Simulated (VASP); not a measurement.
# LuPO4 (I4_1/a) in VASP: reference runs

Reference runs on LuPO4: the cell as given and a disturbed copy.

Program: VASP 6.6.1. These are calculated values, not measurements. Logs are shortened: lines on timing, memory, paths and dates and some standing lists are left out, and cuts for length are marked.

## (1) Starting point

It takes space group I4_1/a (No. 88, tetragonal). Conventional cell: a = 4.779 Å, b = 4.779 Å, c = 11.048 Å, α = 90.00°, β = 90.00°, γ = 90.00°. Lu (site symmetry -4) is surrounded by 8 O at 2.29 to 2.38 Å. P (site symmetry -4) has 4 O at 1.56 Å as nearest neighbours. Around O (site symmetry 1) lie 1 P at 1.56 Å.

The cell comes from a database or a generator and needn't be the stable form of this composition.

## (2) Single point, PBE (atoms moved at random, drawn with an rms of 0.05 Å)

Input file INCAR:

```
SYSTEM = LuPO4
PREC     = Accurate       ! precision mode
ENCUT    = 520            ! plane-wave cutoff, eV
EDIFF    = 1E-7           ! SCF threshold, eV
ISMEAR   = -1             ! smearing method
SIGMA    = 0.05           ! smearing width, eV
LREAL    = .False.        ! projectors in reciprocal space
LASPH    = .True.         ! aspherical terms in the spheres
NELM     = 60             ! most SCF steps
ALGO     = Normal         ! electronic algorithm
ISIF     = 2              ! what is computed and relaxed
LWAVE    = .False.        ! write WAVECAR
LCHARG   = .False.        ! write CHGCAR
GGA      = PE             ! functional
NBANDS   = 66             ! bands
```

Input file KPOINTS:

```
Automatic mesh
0
Gamma
  8 8 8
  0 0 0
```

Input file POSCAR:

```
LuPO4
1.0
   -2.3897420000      2.3897420000      5.5240500000
    2.3897420000     -2.3897420000      5.5240500000
    2.3897420000      2.3897420000     -5.5240500000
Lu P O
2 2 8
Direct
    0.7467860000      0.2581210000      0.4984390000
    0.0090390000      0.0055790000      0.0080700000
    0.2479330000      0.7590060000      0.5037560000
    0.4889940000      0.5075300000     -0.0002500000
    0.1851970000      0.5487440000      0.8787920000
    0.3110970000      0.9160420000      0.8776810000
    0.7071220000      0.8252530000      0.3795610000
    0.0356340000      0.4282120000      0.1099180000
    0.4424180000      0.3329260000      0.6243010000
    0.0870310000      0.9575690000      0.3911060000
    0.6703760000      0.3013920000      0.1212240000
    0.5593700000      0.6818190000      0.6053070000
```

Potentials or basis: VASP PAW PBE potentials, release 64 (Lu, P, O).

On the command line:

```bash
> cat potpaw_PBE.64/Lu/POTCAR potpaw_PBE.64/P/POTCAR potpaw_PBE.64/O/POTCAR > POTCAR
> mpirun -np 1 vasp_std > vasp.out
```

OUTCAR:

```text
SYSTEM = LuPO4
   PREC = Accurate
   ENCUT = 520
   EDIFF = 1E-7
   ISMEAR = -1
   LREAL = .False.
   LASPH = .True.
   NELM = 60
   ISIF = 2
   GGA = PE

 ion  position               nearest neighbor table
   1  0.747  0.258  0.498-  12 2.22   8 2.27   6 2.29  11 2.32  10 2.34   5 2.37   9 2.38   7 2.40
                             3 3.36   3 3.38   3 3.38   2 3.61   2 3.65   2 3.66   2 3.69
   2  0.009  0.006  0.008-   9 2.26   7 2.31   5 2.34  11 2.34   6 2.35   8 2.36  10 2.38  12 2.50
                             4 3.31   4 3.35   1 3.61   1 3.65   1 3.66   1 3.69
   3  0.248  0.759  0.504-  10 1.52  12 1.54   6 1.56   8 1.62   1 3.36   1 3.38   1 3.38
   4  0.489  0.508  1.000-   5 1.46   7 1.58   9 1.59  11 1.59   2 3.31   2 3.35
   5  0.185  0.549  0.879-   4 1.46   2 2.34   1 2.37
   6  0.311  0.916  0.878-   3 1.56   1 2.29   2 2.35
   7  0.707  0.825  0.380-   4 1.58   2 2.31   1 2.40
   8  0.036  0.428  0.110-   3 1.62   1 2.27   2 2.36
   9  0.442  0.333  0.624-   4 1.59   2 2.26   1 2.38
  10  0.087  0.958  0.391-   3 1.52   1 2.34   2 2.38
  11  0.670  0.301  0.121-   4 1.59   1 2.32   2 2.34
  12  0.559  0.682  0.605-   3 1.54   1 2.22   2 2.50

  LATTYP: Found a body centered tetragonal cell.
 ALAT       =     4.7794840000
 C/A-ratio  =     2.3115675249

  Lattice vectors:

 A1 = (  -2.3897420000,   2.3897420000,   5.5240500000)
 A2 = (   2.3897420000,  -2.3897420000,   5.5240500000)
 A3 = (   2.3897420000,   2.3897420000,  -5.5240500000)

Analysis of symmetry for initial positions (statically):
=====================================================================
 Subroutine PRICEL returns:
 Original cell was already a primitive cell.

 Routine SETGRP: Setting up the symmetry group for a
 body centered tetragonal supercell.

 Subroutine GETGRP returns: Found  1 space group operations
 (whereof  1 operations were pure point group operations)
 out of a pool of 16 trial point group operations.

The static configuration has the point symmetry C_1 .

Analysis of symmetry for dynamics (positions and initial velocities):
=====================================================================
 Subroutine PRICEL returns:
 Original cell was already a primitive cell.

 Routine SETGRP: Setting up the symmetry group for a
 body centered tetragonal supercell.

 Subroutine GETGRP returns: Found  1 space group operations
 (whereof  1 operations were pure point group operations)
 out of a pool of 16 trial point group operations.

The dynamic configuration has the point symmetry C_1 .

 Subroutine INISYM returns: Found  1 space group operations
 (whereof  1 operations are pure point group operations),
[... 131 lines left out ...]
   ISMEAR =    -1;   SIGMA  =   0.05  broadening in eV -4-tet -1-fermi 0-gaus
   EFERMI_NEDOS =   21; number of points for ismear=-14 and -15
   IALGO  =     38    algorithm
   IMIX   =      4    mixing-type and parameters
     AMIX     =   0.40;   BMIX     =  1.00
     AMIX_MAG =   1.60;   BMIX_MAG =  1.00
  volume/ion in A,a.u.               =      10.52        70.96
  Fermi-wavevector in a.u.,A,eV,Ry     =   1.554329  2.937255 32.870829  2.415938
  Thomas-Fermi vector in A             =   2.658431
   LORBIT       =      0    0 simple, 1 ext, 2 COOP (PROOUT), +10 PAW based schemes
   GGA     = PE    functional components
   LHFCALC =     F    Hartree Fock is set to
   AEXX    =    0.0000 exact exchange contribution
   IVDW    =     0    specifies the selected vdW correction
   LEPSILON=     F    determine dielectric tensor
   LRPA    =     F    only Hartree local field effects (RPA)
 non-spin polarized calculation
  energy-cutoff  :      520.00
  volume of cell :      126.19
 maximum number of plane-waves:      3424
   NGX = 25   NGY = 25   NGZ = 25

 number of electron     108.0000000 magnetization

 Free energy of the ion-electron system (eV)
  ---------------------------------------------------
  ext. energy  EPLUGINS =         0.00000000
  ---------------------------------------------------
  free energy    TOTEN  =       -93.71404517 eV

  energy without entropy =      -93.71404517  energy(sigma->0) =      -93.71404517

 E-fermi :   4.5869     XC(G=0): -11.6465

 val. band max:        3.3750518401   @ k =  -0.0000   0.1250   0.0000
 cond. band min:       9.0548287817   @ k =  -0.1250   0.2500  -0.3750
 fundamental gap:      5.6797769416
 Fermi energy:         4.5869465402

 k-point     1 :       0.0000    0.0000    0.0000
  band No.  band energies     occupation
      1     -50.5742      2.00000
      2     -50.3443      2.00000
      3     -21.4441      2.00000
      4     -21.3804      2.00000
      5     -21.3629      2.00000
      6     -21.1989      2.00000
[... 1645 lines left out ...]
     65      12.2722      0.00000
     66      12.8508      0.00000

 [... further k-points ...]

------------------------ aborting loop because EDIFF is reached ----------------------------------------

  FORCE on cell =-STRESS in cart. coord.  units (eV):
  Direction    XX          YY          ZZ          XY          YZ          ZX
  --------------------------------------------------------------------------------------
  -------------------------------------------------------------------------------------
  Total        1.8477626      6.1611887      4.1819571     -3.8092971      2.6598445     -1.8516118
  in kB       23.4604925     78.2267829     53.0970669    -48.3655136     33.7712559    -23.5093647
  external PRESSURE =      51.5947808 kB  Pullay stress =       0.0000000 kB

 VOLUME and BASIS-vectors are now :
 -----------------------------------------------------------------------------
  energy-cutoff  :      520.00
  volume of cell :      126.19
      direct lattice vectors                 reciprocal lattice vectors
    -2.389742000  2.389742000  5.524050000     0.000000000  0.209227607  0.090513301
     2.389742000 -2.389742000  5.524050000     0.209227607  0.000000000  0.090513301
     2.389742000  2.389742000 -5.524050000     0.209227607  0.209227607  0.000000000

 POSITION                                       TOTAL-FORCE (eV/Angst)
 -----------------------------------------------------------------------------------
      0.02336      2.35892      2.79775        -0.137875      0.155967     -0.635064
      0.01102      0.02755      0.03617         0.295096     -0.582900      0.093479
      2.42518     -0.01749      2.77961        -1.971649      0.234796     -1.901113
      2.43344      2.34485     -0.01782        -2.406784      4.024721      2.942426
      2.96887      1.23130     -0.80016         1.937728     -2.777685     -2.055431
      3.54309      0.65177      1.93042         0.202808     -0.484192      0.000553
      1.18936      0.62475      6.36820        -0.431467     -0.402002     -0.613348
      1.20084     -0.67548      1.95512         1.198684      0.648072      0.559784
      1.23026      1.75358      0.83437         0.531221      0.174005     -0.543328
      3.01500     -1.14572      3.60993         0.375011     -0.761317      0.552547
     -0.59208      1.17147      4.69845         0.002618     -0.593962      0.414439
      1.73915      1.15391      3.51264         0.404610      0.364495      1.185057
 -----------------------------------------------------------------------------------
    total drift:                                0.000766     -0.000656      0.000595

  FREE ENERGIE OF THE ION-ELECTRON SYSTEM (eV)
  ---------------------------------------------------
  free  energy   TOTEN  =       -93.7140451711 eV

  energy  without entropy=      -93.7140451711  energy(sigma->0) =      -93.71404517
```

OSZICAR:

```text
N       E                     dE             d eps       ncg     rms          rms(c)
DAV:   1     0.125727635919E+04    0.12573E+04   -0.45784E+04 55918   0.504E+03
DAV:   2     0.169620161777E+03   -0.10877E+04   -0.10101E+04 45612   0.929E+02
DAV:   3    -0.806772990748E+02   -0.25030E+03   -0.24213E+03 39458   0.254E+02
DAV:   4    -0.104128981614E+03   -0.23452E+02   -0.23219E+02 45446   0.757E+01
DAV:   5    -0.105571788206E+03   -0.14428E+01   -0.14396E+01 60192   0.160E+01    0.347E+01
DAV:   6    -0.932737437019E+02    0.12298E+02   -0.49580E+01 56422   0.496E+01    0.166E+01
DAV:   7    -0.937432398890E+02   -0.46950E+00   -0.70846E+00 49792   0.155E+01    0.667E+00
DAV:   8    -0.937093120281E+02    0.33928E-01   -0.85735E-01 55944   0.220E+01    0.194E+00
DAV:   9    -0.937055409177E+02    0.37711E-02   -0.18956E-01 58936   0.985E+00    0.410E-01
DAV:  10    -0.937130250341E+02   -0.74841E-02   -0.61473E-02 55318   0.203E+00    0.403E-01
DAV:  11    -0.937138660126E+02   -0.84098E-03   -0.11184E-02 50096   0.212E+00    0.104E-01
DAV:  12    -0.937140388945E+02   -0.17288E-03   -0.26878E-03 51756   0.560E-01    0.776E-02
DAV:  13    -0.937140281317E+02    0.10763E-04   -0.56817E-04 54624   0.386E-01    0.384E-02
DAV:  14    -0.937140433501E+02   -0.15218E-04   -0.19590E-04 48004   0.116E-01    0.150E-02
DAV:  15    -0.937140442786E+02   -0.92851E-06   -0.20843E-05 50688   0.267E-01    0.819E-03
DAV:  16    -0.937140450586E+02   -0.78003E-06   -0.15979E-05 52746   0.673E-02    0.606E-03
DAV:  17    -0.937140452378E+02   -0.17916E-06   -0.43077E-06 52008   0.411E-02    0.207E-03
DAV:  18    -0.937140451711E+02    0.66648E-07   -0.47130E-07 35894   0.370E-02
   1 F= -.93714045E+02 E0= -.93714045E+02  d E =-.890308E-11
```

stdout:

```text
POSCAR found type information on POSCAR LuP O
 POSCAR found :  3 types and      12 ions
 scaLAPACK will be used
 LDA part: xc-table for (Slater+PW92), standard interpolation
 POSCAR, INCAR and KPOINTS ok, starting setup
 FFT: planning ... GRIDC
 FFT: planning ... GRID_SOFT
 FFT: planning ... GRID
 WAVECAR not read
 entering main loop
```

It took 34 min on 1 thread of Intel Xeon 6975P-C (Granite Rapids), shared host; peak memory 1.6 GiB.

Results:

```
Free energy            : -93.7140 eV
Pressure               : 5.2 GPa
Largest force          : 5.536 eV/Å
Band gap on the k mesh : 5.68 eV, indirect (least direct gap 5.81 eV)
```

Forces in eV/Å, atoms in the order of the input:
```
Lu  -0.138  0.156 -0.635
Lu   0.295 -0.583  0.093
P   -1.972  0.235 -1.901
P   -2.407  4.025  2.942
O    1.938 -2.778 -2.055
O    0.203 -0.484  0.001
O   -0.431 -0.402 -0.613
O    1.199  0.648  0.560
O    0.531  0.174 -0.543
O    0.375 -0.761  0.553
O    0.003 -0.594  0.414
O    0.405  0.364  1.185
```

Stress tensor (GPa, compression positive):
```
 2.35 -4.84 -2.35
-4.84  7.82  3.38
-2.35  3.38  5.31
```

Levels at points of the mesh, in eV from the valence-band top:
```csv
k point,band 50,band 51,band 52,band 53,band 54,band 55,band 56,band 57,band 58,band 59
"(0.00, 0.00, 0.00)",-1.17,-0.82,-0.73,-0.28,0.00,5.87,6.02,6.86,7.26,7.61
"(0.50, 0.00, 0.00)",-1.13,-0.82,-0.61,-0.40,-0.26,5.88,6.22,6.61,7.03,7.46
"(0.00, 0.50, 0.00)",-1.05,-0.91,-0.70,-0.34,-0.15,5.88,6.26,6.52,7.08,7.43
"(0.00, 0.50, 0.50)",-1.15,-0.77,-0.55,-0.40,-0.30,5.82,6.30,6.53,6.99,7.47
"(0.50, 0.00, 0.50)",-1.05,-0.97,-0.63,-0.40,-0.13,5.91,6.29,6.57,7.10,7.40
"(0.50, 0.50, 0.00)",-1.05,-0.80,-0.75,-0.28,-0.25,5.97,6.12,7.11,7.25,7.53
"(0.00, 0.00, 0.50)",-1.07,-0.81,-0.70,-0.29,-0.23,5.96,6.09,7.02,7.18,7.51
"(0.50, 0.50, 0.50)",-0.73,-0.55,-0.50,-0.38,-0.13,6.37,6.50,7.14,7.35,7.40
```

Caveat: spin-orbit coupling is left out, which moves the levels of the heavy elements.

[end of part 1 of 2]
